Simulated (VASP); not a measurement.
# GaSn3 (I4/mmm) in VASP: a series of runs

GaSn3 is run at these levels: PBEsol; tasks: single point.

Program: VASP 6.6.1. These are calculated values, not measurements. Logs are shortened: lines on timing, memory, paths and dates and some standing lists are left out, and cuts for length are marked.

**1. The cell of the first run**

It takes space group I4/mmm (No. 139, tetragonal). The conventional cell has a = 4.545 Å, b = 4.545 Å, c = 9.821 Å, α = 90.00°, β = 90.00°, γ = 90.00°. Within 4.2 Å of Ga (site symmetry 4/mmm) lie 12 Sn at 3.21 to 3.35 Å. Within 4.2 Å of Sn (site symmetry -4m2) lie 8 Sn at 3.21 to 3.35 Å and 4 Ga at 3.35 Å. Within 4.2 Å of Sn (site symmetry 4/mmm) lie 4 Ga at 3.21 Å and 8 Sn at 3.35 Å.

**2. Single point, PBEsol**

INCAR reads:

```
ALGO     = Normal         # electronic algorithm
EDIFF    = 1E-6           # SCF threshold, eV
ENCUT    = 520            # plane-wave cutoff, eV
GGA      = PS             # functional
ISIF     = 2              # what is computed and relaxed
ISMEAR   = 1              # smearing method
LASPH    = True           # aspherical terms in the spheres
LCHARG   = False          # write CHGCAR
LREAL    = False          # projectors in reciprocal space
LWAVE    = False          # write WAVECAR
NBANDS   = 36             # bands
NELM     = 60             # most SCF steps
PREC     = Accurate       # precision mode
SIGMA    = 0.1            # smearing width, eV
```

KPOINTS reads:

```
k-points
0
Gamma
  7 7 7
```

POSCAR reads:

```
GaSn3
1.0
   -2.2724039500      2.2724039500      4.9107342500
    2.2724039500     -2.2724039500      4.9107342500
    2.2724039500      2.2724039500     -4.9107342500
Ga Sn
1 3
Direct
    0.0000000000      0.0000000000      0.0000000000
    0.7500000000      0.2500000000      0.5000000000
    0.2500000000      0.7500000000      0.5000000000
    0.5000000000      0.5000000000      0.0000000000
```

Potentials or basis: VASP PAW PBE potentials, release 64 (Ga_d, Sn_d).

Started as:

```
> cat potpaw_PBE.64/Ga_d/POTCAR potpaw_PBE.64/Sn_d/POTCAR > POTCAR
> mpirun -np 1 vasp_std > vasp.out
```

OUTCAR:

```text
EDIFF = 1E-6
   ENCUT = 520
   GGA = PS
   ISIF = 2
   ISMEAR = 1
   LASPH = True
   LREAL = False
   NELM = 60
   PREC = Accurate

 ion  position               nearest neighbor table
   1  0.000  0.000  0.000-   4 3.21   4 3.21   4 3.21   4 3.21
   2  0.750  0.250  0.500-   3 3.21   3 3.21   3 3.21   3 3.21   4 3.35   4 3.35   4 3.35   4 3.35

   3  0.250  0.750  0.500-   2 3.21   2 3.21   2 3.21   2 3.21   4 3.35   4 3.35   4 3.35   4 3.35

   4  0.500  0.500  0.000-   1 3.21   1 3.21   1 3.21   1 3.21   3 3.35   2 3.35   3 3.35   2 3.35
                             3 3.35   3 3.35   2 3.35   2 3.35

  LATTYP: Found a body centered tetragonal cell.
 ALAT       =     4.5448079000
 C/A-ratio  =     2.1610305025

  Lattice vectors:

 A1 = (  -2.2724039500,   2.2724039500,   4.9107342500)
 A2 = (   2.2724039500,  -2.2724039500,   4.9107342500)
 A3 = (   2.2724039500,   2.2724039500,  -4.9107342500)

Analysis of symmetry for initial positions (statically):
=====================================================================
 Subroutine PRICEL returns:
 Original cell was already a primitive cell.

 Routine SETGRP: Setting up the symmetry group for a
 body centered tetragonal supercell.

 Subroutine GETGRP returns: Found 16 space group operations
 (whereof 16 operations were pure point group operations)
 out of a pool of 16 trial point group operations.

The static configuration has the point symmetry D_4h.

Analysis of symmetry for dynamics (positions and initial velocities):
=====================================================================
 Subroutine PRICEL returns:
 Original cell was already a primitive cell.

 Routine SETGRP: Setting up the symmetry group for a
 body centered tetragonal supercell.

 Subroutine GETGRP returns: Found 16 space group operations
 (whereof 16 operations were pure point group operations)
 out of a pool of 16 trial point group operations.

The dynamic configuration has the point symmetry D_4h.

 Subroutine INISYM returns: Found 16 space group operations
 (whereof 16 operations are pure point group operations),
 and found     1 'primitive' translations

----------------------------------------------------------------------------------------

                                     Primitive cell
[... 92 lines left out ...]
   LASPH  =      T    aspherical Exc in radial PAW
   ENCUT  =  520.0 eV  38.22 Ry    6.18 a.u.  10.91 10.91 10.91*2*pi/ulx,y,z
   NELM   =     60;   NELMIN=  2; NELMDL= -5     # of ELM steps
   EDIFF  = 0.1E-05   stopping-criterion for ELM
   LREAL  =      F    real-space projection
   EDIFFG = 0.1E-04   stopping-criterion for IOM
   NSW    =      0    number of steps for IOM
   IBRION =     -1    ionic relax: 0-MD 1-quasi-New 2-CG
   NFREE  =      0    steps in history (QN), initial steepest desc. (CG)
   ISIF   =      2    stress and relaxation
   ISYM   =      2    0-nonsym 1-usesym 2-fastsym
   POTIM  = 0.5000    time-step for ionic-motion
   TEBEG  =    0.0;   TEEND  =   0.0 temperature during run
   PSTRESS=    0.0 pullay stress
   NELECT =      55.0000    total number of electrons
   NUPDOWN=      -1.0000    fix difference up-down
   EMIN   =  10.00;   EMAX   =-10.00  energy-range for DOS
   EFERMI =   0.00;   METHOD = LEGACY
   ISMEAR =     1;   SIGMA  =   0.10  broadening in eV -4-tet -1-fermi 0-gaus
   EFERMI_NEDOS =   21; number of points for ismear=-14 and -15
   IALGO  =     38    algorithm
   IMIX   =      4    mixing-type and parameters
     AMIX     =   0.40;   BMIX     =  1.00
     AMIX_MAG =   1.60;   BMIX_MAG =  1.00
  volume/ion in A,a.u.               =      25.36       171.13
  Fermi-wavevector in a.u.,A,eV,Ry     =   1.334965  2.522718 24.247374  1.782132
  Thomas-Fermi vector in A             =   2.463706
   LORBIT       =      0    0 simple, 1 ext, 2 COOP (PROOUT), +10 PAW based schemes
   GGA     = PS    functional components
   LHFCALC =     F    Hartree Fock is set to
   AEXX    =    0.0000 exact exchange contribution
   IVDW    =     0    specifies the selected vdW correction
   LEPSILON=     F    determine dielectric tensor
   LRPA    =     F    only Hartree local field effects (RPA)
 non-spin polarized calculation
 Methfessel and Paxton  Order N= 1 SIGMA  =   0.10
  energy-cutoff  :      520.00
  volume of cell :      101.43
 maximum number of plane-waves:      2751
 NGX is ok and might be reduce to    48
   NGX = 21   NGY = 21   NGZ = 21

 number of electron      55.0000011 magnetization

 Free energy of the ion-electron system (eV)
  ---------------------------------------------------
  ext. energy  EPLUGINS =         0.00000000
  ---------------------------------------------------
  free energy    TOTEN  =       -15.98048875 eV

  energy without entropy =      -15.98191539  energy(sigma->0) =      -15.98096430

 E-fermi :   7.4260     XC(G=0): -10.5745

 val. band max:        7.3858800633   @ k =  -0.2857   0.2857   0.2857
 cond. band min:       7.4306781718   @ k =  -0.1429   0.1429   0.0000
 fundamental gap:      0.0447981085
 Fermi energy:         7.4260267883

 k-point     1 :       0.0000    0.0000    0.0000
  band No.  band energies     occupation
      1     -14.1620      2.00000
      2     -14.0749      2.00000
      3     -14.0608      2.00000
      4     -14.0564      2.00000
      5     -14.0564      2.00000
      6     -14.0169      2.00000
[... 925 lines left out ...]
     35      13.3900      0.00000
     36      13.6110      0.00000

 [... further k-points ...]

------------------------ aborting loop because EDIFF is reached ----------------------------------------

  FORCE on cell =-STRESS in cart. coord.  units (eV):
  Direction    XX          YY          ZZ          XY          YZ          ZX
  --------------------------------------------------------------------------------------
  -------------------------------------------------------------------------------------
  Total       -0.9964442     -0.9964442     -0.9390274      0.0000000      0.0000000      0.0000000
  in kB      -15.7393236    -15.7393236    -14.8323975      0.0000000      0.0000000      0.0000000
  external PRESSURE =     -15.4370149 kB  Pullay stress =       0.0000000 kB

 VOLUME and BASIS-vectors are now :
 -----------------------------------------------------------------------------
  energy-cutoff  :      520.00
  volume of cell :      101.43
      direct lattice vectors                 reciprocal lattice vectors
    -2.272403950  2.272403950  4.910734250     0.000000000  0.220031302  0.101817768
     2.272403950 -2.272403950  4.910734250     0.220031302  0.000000000  0.101817768
     2.272403950  2.272403950 -4.910734250     0.220031302  0.220031302  0.000000000

 POSITION                                       TOTAL-FORCE (eV/Angst)
 -----------------------------------------------------------------------------------
      0.00000      0.00000      0.00000        -0.000000     -0.000000      0.000000
      0.00000      2.27240      2.45537         0.000000     -0.000000     -0.000000
      2.27240      0.00000      2.45537        -0.000000      0.000000      0.000000
      0.00000      0.00000      4.91073        -0.000000     -0.000000      0.000000
 -----------------------------------------------------------------------------------
    total drift:                                0.000000     -0.000000      0.000000

  FREE ENERGIE OF THE ION-ELECTRON SYSTEM (eV)
  ---------------------------------------------------
  free  energy   TOTEN  =       -15.9804887462 eV

  energy  without entropy=      -15.9819153935  energy(sigma->0) =      -15.98096430
```

stdout:

```text
POSCAR found type information on POSCAR GaSn
 POSCAR found :  2 types and       4 ions
 scaLAPACK will be used
 -----------------------------------------------------------------------------
|                                                                             |
|                                                                             |
|     You enforced a specific xc type in the INCAR file but a different       |
|     I HOPE YOU KNOW WHAT YOU ARE DOING!                                     |
|                                                                             |
 -----------------------------------------------------------------------------

 LDA part: xc-table for (Slater+PW92), standard interpolation
 POSCAR, INCAR and KPOINTS ok, starting setup
 FFT: planning ... GRIDC
 FFT: planning ... GRID_SOFT
 FFT: planning ... GRID
 WAVECAR not read
 entering main loop
```

Wall time 3.3 min (1 thread of Oxide Virtual Turin-like, shared host); peak memory 0.34 GiB.

What came out:

- Free energy: -15.9805 eV
- Pressure: -1.5 GPa
- Band gap on the k mesh: zero (an odd number of electrons rules out a gap without spin polarisation)

Caveat: the PAW data sets were made with another functional, which shifts forces and pressure a little; spin-orbit coupling is left out, which moves the levels of the heavy elements.

**3. Single point, PBEsol**

INCAR reads:

```
SYSTEM = GaSn3
ALGO = Normal
EDIFF = 1E-6
ENCUT = 520
GGA = PS
ISIF = 2
ISMEAR = 1
LASPH = .TRUE.
LCHARG = .FALSE.
LREAL = .FALSE.
LWAVE = .FALSE.
NBANDS = 36
NELM = 60
PREC = Accurate
SIGMA = 0.1
```

KPOINTS reads:

```
k-points
0
G
  7 7 7
  0 0 0
```

POSCAR is that of step 2.

Potentials or basis: VASP PAW PBE potentials, release 64 (Ga_d, Sn_d).

Started as:

```
> cat potpaw_PBE.64/Ga_d/POTCAR potpaw_PBE.64/Sn_d/POTCAR > POTCAR
> mpirun -np 1 vasp_std > vasp.out
```

Wall time 3 min (1 thread of Oxide Virtual Turin-like, shared host); peak memory 0.34 GiB.

The run converged. Its results:

```
Free energy            : -15.9805 eV
Pressure               : -1.5 GPa
Band gap on the k mesh : zero (an odd number of electrons rules out a gap without spin polarisation)
```

Stress tensor (GPa, compression positive):
```
-1.57  0.00  0.00
 0.00 -1.57  0.00
 0.00  0.00 -1.48
```

Levels at points of the mesh, in eV from the Fermi level:
```
           k point  band 26  band 27  band 28  band 29  band 30  band 31
(0.00, 0.00, 0.00)    -1.74    -1.74    -1.13    -1.13     0.39     0.53
```

Caveat: the PAW data sets were made with another functional, which shifts forces and pressure a little; spin-orbit coupling is left out, which moves the levels of the heavy elements.

The gap in the log of VASP goes by the Fermi energy; the results here count the filled bands.